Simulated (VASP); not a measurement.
# LuAsO4 (I4_1/amd) in VASP: notebook

The runs below take LuAsO4 through single point, with PBE.

All numbers are computed with VASP 6.6.1; they aren't measurements. Logs are shortened: lines on timing, memory, paths and dates and some standing lists are left out, and cuts for length are marked.

### Step 1. The crystal as given

The structure is tetragonal, space group I4_1/amd (No. 141). The conventional cell has a = 7.050 Å, b = 7.050 Å, c = 6.289 Å, α = 90.00°, β = 90.00°, γ = 90.00°. Lu (site symmetry -4m2) has 8 O at 2.28 to 2.39 Å as nearest neighbours. As (site symmetry -4m2) is surrounded by 4 O at 1.71 Å. Around O (site symmetry m) lie 1 As at 1.71 Å.

The cell comes from a database or a generator and needn't be the stable form of this composition.

### Step 2. Single point, PBE

INCAR

```
PREC     = Accurate       # precision mode
ENCUT    = 520            # plane-wave cutoff, eV
EDIFF    = 1E-6           # SCF threshold, eV
ISMEAR   = 0              # smearing method
SIGMA    = 0.02           # smearing width, eV
LREAL    = False          # projectors in reciprocal space
LASPH    = True           # aspherical terms in the spheres
NELM     = 100            # most SCF steps
ALGO     = Fast           # electronic algorithm
ISIF     = 2              # what is computed and relaxed
LWAVE    = False          # write WAVECAR
LCHARG   = False          # write CHGCAR
GGA      = PE             # functional
NBANDS   = 66             # bands
```

KPOINTS

```
Automatic mesh
0
Gamma
  6 6 6
```

POSCAR

```
LuAsO4
1.0
   -3.5248947127      3.5248947127      3.1447219697
    3.5248947127     -3.5248947127      3.1447219697
    3.5248947127      3.5248947127     -3.1447219697
Lu As O
2 2 8
Direct
    0.0000000000      0.0000000000      0.0000000000
    0.7500000000      0.2500000000      0.5000000000
    0.2500000000      0.7500000000      0.5000000000
    0.5000000000      0.5000000000      0.0000000000
    0.5029323072      0.3207089722      0.1822233350
    0.0707089722      0.3884856372      0.3177766650
    0.0707089722      0.7529323072      0.6822233350
    0.1384856372      0.3207089722      0.8177766650
    0.6792910278      0.8615143628      0.1822233350
    0.2470676927      0.9292910278      0.3177766650
    0.6115143628      0.9292910278      0.6822233350
    0.6792910278      0.4970676927      0.8177766650
```

Potentials or basis: VASP PAW PBE potentials, release 64 (Lu, As, O).

On the command line:

```bash
cat potpaw_PBE.64/Lu/POTCAR potpaw_PBE.64/As/POTCAR potpaw_PBE.64/O/POTCAR > POTCAR
mpirun -np 1 vasp_std > vasp.out
```

OUTCAR:

```text
PREC = Accurate
   ENCUT = 520
   EDIFF = 1E-6
   ISMEAR = 0
   LREAL = False
   LASPH = True
   NELM = 100
   ISIF = 2
   GGA = PE

 ion  position               nearest neighbor table
   1  0.000  0.000  0.000-  10 2.28   6 2.28  11 2.28   7 2.28   5 2.39   8 2.39   9 2.39  12 2.39
                             4 3.14   4 3.14
   2  0.750  0.250  0.500-  12 2.28   9 2.28   8 2.28   5 2.28   7 2.39  11 2.39   6 2.39  10 2.39
                             3 3.14   3 3.14
   3  0.250  0.750  0.500-   7 1.71   6 1.71  11 1.71  10 1.71   2 3.14   2 3.14
   4  0.500  0.500  0.000-   5 1.71   8 1.71   9 1.71  12 1.71   1 3.14   1 3.14
   5  0.503  0.321  0.182-   4 1.71   2 2.28   1 2.39
   6  0.071  0.388  0.318-   3 1.71   1 2.28   2 2.39
   7  0.071  0.753  0.682-   3 1.71   1 2.28   2 2.39
   8  0.138  0.321  0.818-   4 1.71   2 2.28   1 2.39
   9  0.679  0.862  0.182-   4 1.71   2 2.28   1 2.39
  10  0.247  0.929  0.318-   3 1.71   1 2.28   2 2.39
  11  0.612  0.929  0.682-   3 1.71   1 2.28   2 2.39
  12  0.679  0.497  0.818-   4 1.71   2 2.28   1 2.39

  LATTYP: Found a body centered tetragonal cell.
 ALAT       =     7.0497894254
 C/A-ratio  =     0.8921463550

  Lattice vectors:

 A1 = (  -3.5248947127,   3.5248947127,   3.1447219697)
 A2 = (   3.5248947127,  -3.5248947127,   3.1447219697)
 A3 = (   3.5248947127,   3.5248947127,  -3.1447219697)

Analysis of symmetry for initial positions (statically):
=====================================================================
 Subroutine PRICEL returns:
 Original cell was already a primitive cell.

 Routine SETGRP: Setting up the symmetry group for a
 body centered tetragonal supercell.

 Subroutine GETGRP returns: Found 16 space group operations
 (whereof  8 operations were pure point group operations)
 out of a pool of 16 trial point group operations.

The static configuration has the point symmetry D_2d.
 The point group associated with its full space group is D_4h.

Analysis of symmetry for dynamics (positions and initial velocities):
=====================================================================
 Subroutine PRICEL returns:
 Original cell was already a primitive cell.

 Routine SETGRP: Setting up the symmetry group for a
 body centered tetragonal supercell.

 Subroutine GETGRP returns: Found 16 space group operations
 (whereof  8 operations were pure point group operations)
 out of a pool of 16 trial point group operations.

The dynamic configuration has the point symmetry D_2d.
 The point group associated with its full space group is D_4h.

 Subroutine INISYM returns: Found 16 space group operations
 (whereof  8 operations are pure point group operations),
 and found     1 'primitive' translations

----------------------------------------------------------------------------------------

                                     Primitive cell

  volume of cell :     156.2912

  direct lattice vectors                    reciprocal lattice vectors
    -3.524894713  3.524894713  3.144721970     0.000000000  0.141848208  0.158996568
     3.524894713 -3.524894713  3.144721970     0.141848208  0.000000000  0.158996568
     3.524894713  3.524894713 -3.144721970     0.141848208  0.141848208  0.000000000

  length of vectors
     5.893983520  5.893983520  5.893983520     0.213074688  0.213074688  0.200603660

  position of ions in fractional coordinates (direct lattice)
     0.000000000  0.000000000  0.000000000
     0.750000000  0.250000000  0.500000000
     0.250000000  0.750000000  0.500000000
     0.500000000  0.500000000  0.000000000
     0.502932307  0.320708972  0.182223335
     0.070708972  0.388485637  0.317776665
     0.070708972  0.752932307  0.682223335
     0.138485637  0.320708972  0.817776665
     0.679291028  0.861514363  0.182223335
     0.247067693  0.929291028  0.317776665
     0.611514363  0.929291028  0.682223335
     0.679291028  0.497067693  0.817776665

  ion indices of the primitive-cell ions
   primitive index   ion index
                 1           1
                 2           2
                 3           3
                 4           4
                 5           5
                 6           6
                 7           7
                 8           8
                 9           9
                10          10
                11          11
                12          12

----------------------------------------------------------------------------------------

 KPOINTS: Automatic mesh

Automatic generation of k-mesh.
 Grid dimensions read from file:
 generate k-points for:    6    6    6

 Generating k-lattice:

  Cartesian coordinates                     Fractional coordinates (reciprocal lattice)
     0.000000000  0.023641368  0.026499428     0.166666667 -0.000000000  0.000000000
     0.023641368  0.000000000  0.026499428    -0.000000000  0.166666667  0.000000000
     0.023641368  0.023641368  0.000000000     0.000000000  0.000000000  0.166666667

  Length of vectors
     0.035512448  0.035512448  0.033433943

  Shift w.r.t. Gamma in fractional coordinates (k-lattice)
     0.000000000  0.000000000  0.000000000

 Subroutine IBZKPT returns following result:
 ===========================================

 Found     30 irreducible k-points:

 Following reciprocal coordinates:
            Coordinates               Weight
  0.000000  0.000000  0.000000      1.000000
  0.166667  0.000000 -0.000000      8.000000
  0.333333  0.000000  0.000000      8.000000
  0.500000  0.000000  0.000000      4.000000
  0.166667  0.166667 -0.000000      8.000000
  0.333333  0.166667 -0.000000     16.000000
[... 16 lines left out ...]
 -0.333333 -0.333333  0.166667      8.000000
 -0.166667 -0.333333  0.166667      8.000000
 [... further k-points ...]
   k-points           NKPTS =     30   k-points in BZ     NKDIM =     30   number of bands    NBANDS=     66
   number of dos      NEDOS =    301   number of ions     NIONS =     12
   total plane-waves  NPLWV = 110592
   dimension x,y,z NGX =    48 NGY =   48 NGZ =   48
   dimension x,y,z NGXF=    96 NGYF=   96 NGZF=   96
   ions per type =               2   2   8
   NGX,Y,Z   is equivalent  to a cutoff of  13.54, 13.54, 13.54 a.u.
   NGXF,Y,Z  is equivalent  to a cutoff of  27.08, 27.08, 27.08 a.u.
 SYSTEM =  unknown system
   PREC   = accura    normal or accurate (medium, high low for compatibility)
   ISTART =      0    job   : 0-new  1-cont  2-samecut
   ICHARG =      2    charge: 1-file 2-atom 10-const
   ISPIN  =      1    spin polarized calculation?
   LNONCOLLINEAR =      F non collinear calculations
   LSORBIT =      F    spin-orbit coupling
   LASPH  =      T    aspherical Exc in radial PAW
   ENCUT  =  520.0 eV  38.22 Ry    6.18 a.u.  10.96 10.96 10.96*2*pi/ulx,y,z
   NELM   =    100;   NELMIN=  2; NELMDL= -5     # of ELM steps
   EDIFF  = 0.1E-05   stopping-criterion for ELM
   LREAL  =      F    real-space projection
   EDIFFG = 0.1E-04   stopping-criterion for IOM
   NSW    =      0    number of steps for IOM
   IBRION =     -1    ionic relax: 0-MD 1-quasi-New 2-CG
   NFREE  =      0    steps in history (QN), initial steepest desc. (CG)
   ISIF   =      2    stress and relaxation
   ISYM   =      2    0-nonsym 1-usesym 2-fastsym
   POTIM  = 0.5000    time-step for ionic-motion
   TEBEG  =    0.0;   TEEND  =   0.0 temperature during run
   PSTRESS=    0.0 pullay stress
   NELECT =     108.0000    total number of electrons
   NUPDOWN=      -1.0000    fix difference up-down
   EMIN   =  10.00;   EMAX   =-10.00  energy-range for DOS
   EFERMI =   0.00;   METHOD = LEGACY
   ISMEAR =     0;   SIGMA  =   0.02  broadening in eV -4-tet -1-fermi 0-gaus
   EFERMI_NEDOS =   21; number of points for ismear=-14 and -15
   IALGO  =     68    algorithm
   IMIX   =      4    mixing-type and parameters
     AMIX     =   0.40;   BMIX     =  1.00
     AMIX_MAG =   1.60;   BMIX_MAG =  1.00
  volume/ion in A,a.u.               =      13.02        87.89
  Fermi-wavevector in a.u.,A,eV,Ry     =   1.447342  2.735080 28.501478  2.094800
  Thomas-Fermi vector in A             =   2.565308
   LORBIT       =      0    0 simple, 1 ext, 2 COOP (PROOUT), +10 PAW based schemes
   GGA     = PE    functional components
   LHFCALC =     F    Hartree Fock is set to
   AEXX    =    0.0000 exact exchange contribution
   IVDW    =     0    specifies the selected vdW correction
   LEPSILON=     F    determine dielectric tensor
   LRPA    =     F    only Hartree local field effects (RPA)
 non-spin polarized calculation
 RMM-DIIS sequential band-by-band and
 Gauss-broadening in eV      SIGMA  =   0.02
  energy-cutoff  :      520.00
  volume of cell :      156.29
 maximum number of plane-waves:      4248
 NGX is ok and might be reduce to    48
   NGX = 21   NGY = 21   NGZ = 21

 number of electron     107.9999999 magnetization

 Free energy of the ion-electron system (eV)
  ---------------------------------------------------
  ext. energy  EPLUGINS =         0.00000000
  ---------------------------------------------------
  free energy    TOTEN  =       -85.85212154 eV

  energy without entropy =      -85.85212154  energy(sigma->0) =      -85.85212154

 E-fermi :   1.1615     XC(G=0): -10.5020

 val. band max:        1.0143057999   @ k =   0.0000   0.0000   0.0000
 cond. band min:       4.6578261908   @ k =   0.0000   0.0000   0.0000
 fundamental gap:      3.6435203909
 Fermi energy:         1.1614582644

 k-point     1 :       0.0000    0.0000    0.0000
  band No.  band energies     occupation
      1     -52.1104      2.00000
      2     -52.1049      2.00000
      3     -23.0084      2.00000
      4     -23.0084      2.00000
      5     -22.9467      2.00000
      6     -22.9085      2.00000
[... 58 lines left out ...]
     65       9.5851      0.00000
     66      10.2250      0.00000

 k-point     2 :       0.1667    0.0000   -0.0000
  band No.  band energies     occupation
      1     -52.1101      2.00000
      2     -52.1052      2.00000
      3     -23.0116      2.00000
      4     -23.0095      2.00000
      5     -22.9379      2.00000
      6     -22.9231      2.00000
[... 58 lines left out ...]
     65       9.7880      0.00000
     66      10.2155      0.00000

 k-point     3 :       0.3333    0.0000    0.0000
  band No.  band energies     occupation
      1     -52.1095      2.00000
      2     -52.1058      2.00000
      3     -23.0163      2.00000
      4     -23.0118      2.00000
      5     -22.9648      2.00000
      6     -22.9033      2.00000
[... 1438 lines left out ...]
     65       9.9499      0.00000
     66      10.2262      0.00000

 k-point    24 :      -0.1667   -0.3333    0.1667
  band No.  band energies     occupation
      1     -52.1095      2.00000
      2     -52.1058      2.00000
      3     -23.0200      2.00000
      4     -23.0130      2.00000
      5     -22.9527      2.00000
      6     -22.9299      2.00000
[... 58 lines left out ...]
     65       9.9053      0.00000
     66      10.0110      0.00000

 [... further k-points ...]

------------------------ aborting loop because EDIFF is reached ----------------------------------------

  FORCE on cell =-STRESS in cart. coord.  units (eV):
  Direction    XX          YY          ZZ          XY          YZ          ZX
  --------------------------------------------------------------------------------------
  -------------------------------------------------------------------------------------
  Total        1.7180144      1.7180144      2.6550804      0.0000000      0.0000000      0.0000000
  in kB       17.6117627     17.6117627     27.2178435      0.0000000      0.0000000      0.0000000
  external PRESSURE =      20.8137896 kB  Pullay stress =       0.0000000 kB

 VOLUME and BASIS-vectors are now :
 -----------------------------------------------------------------------------
  energy-cutoff  :      520.00
  volume of cell :      156.29
      direct lattice vectors                 reciprocal lattice vectors
    -3.524894713  3.524894713  3.144721970     0.000000000  0.141848208  0.158996568
     3.524894713 -3.524894713  3.144721970     0.141848208  0.000000000  0.158996568
     3.524894713  3.524894713 -3.144721970     0.141848208  0.141848208  0.000000000

 POSITION                                       TOTAL-FORCE (eV/Angst)
 -----------------------------------------------------------------------------------
      0.00000      0.00000      0.00000        -0.000000     -0.000000     -0.000000
      0.00000      3.52489      1.57236        -0.000000     -0.000000     -0.000000
      3.52489      0.00000      1.57236        -0.000000     -0.000000     -0.000000
      0.00000      0.00000      3.14472         0.000000     -0.000000     -0.000000
      0.00000      1.28464      2.01708         0.000000      0.243343     -0.199444
      2.24026      0.00000      0.44472        -0.243343     -0.000000     -0.199444
      4.80953      0.00000      0.44472         0.243343     -0.000000     -0.199444
      3.52489      2.24026     -1.12764        -0.000000     -0.243343     -0.199444
      1.28464      0.00000      4.27236         0.243343     -0.000000      0.199444
      3.52489     -1.28464      2.70000         0.000000     -0.243343      0.199444
      3.52489      1.28464      2.70000         0.000000      0.243343      0.199444
      2.24026      3.52489      1.12764        -0.243343     -0.000000      0.199444
 -----------------------------------------------------------------------------------
    total drift:                               -0.000000     -0.000000      0.000001

  FREE ENERGIE OF THE ION-ELECTRON SYSTEM (eV)
  ---------------------------------------------------
  free  energy   TOTEN  =       -85.8521215431 eV

  energy  without entropy=      -85.8521215431  energy(sigma->0) =      -85.85212154
```

It took 43 min on 1 thread of Intel Xeon Platinum 8488C (Sapphire Rapids), shared host; peak memory 0.5 GiB.

What came out:

- Free energy: -85.8521 eV
- Pressure: 2.1 GPa
- Largest force: 0.315 eV/Å
- Band gap on the k mesh: 3.64 eV, direct

Forces on the atoms (eV/Å):
```
Lu   0.000  0.000  0.000
Lu   0.000  0.000  0.000
As   0.000  0.000  0.000
As   0.000  0.000  0.000
O    0.000  0.243 -0.199
O   -0.243  0.000 -0.199
O    0.243  0.000 -0.199
O    0.000 -0.243 -0.199
O    0.243  0.000  0.199
O    0.000 -0.243  0.199
O    0.000  0.243  0.199
O   -0.243  0.000  0.199
```

Stress tensor (GPa, compression positive):
```
1.76 0.00 0.00
0.00 1.76 0.00
0.00 0.00 2.72
```

Caveat: spin-orbit coupling is left out, which moves the levels of the heavy elements. A k mesh can miss the band edges.

[end of part 1 of 2]
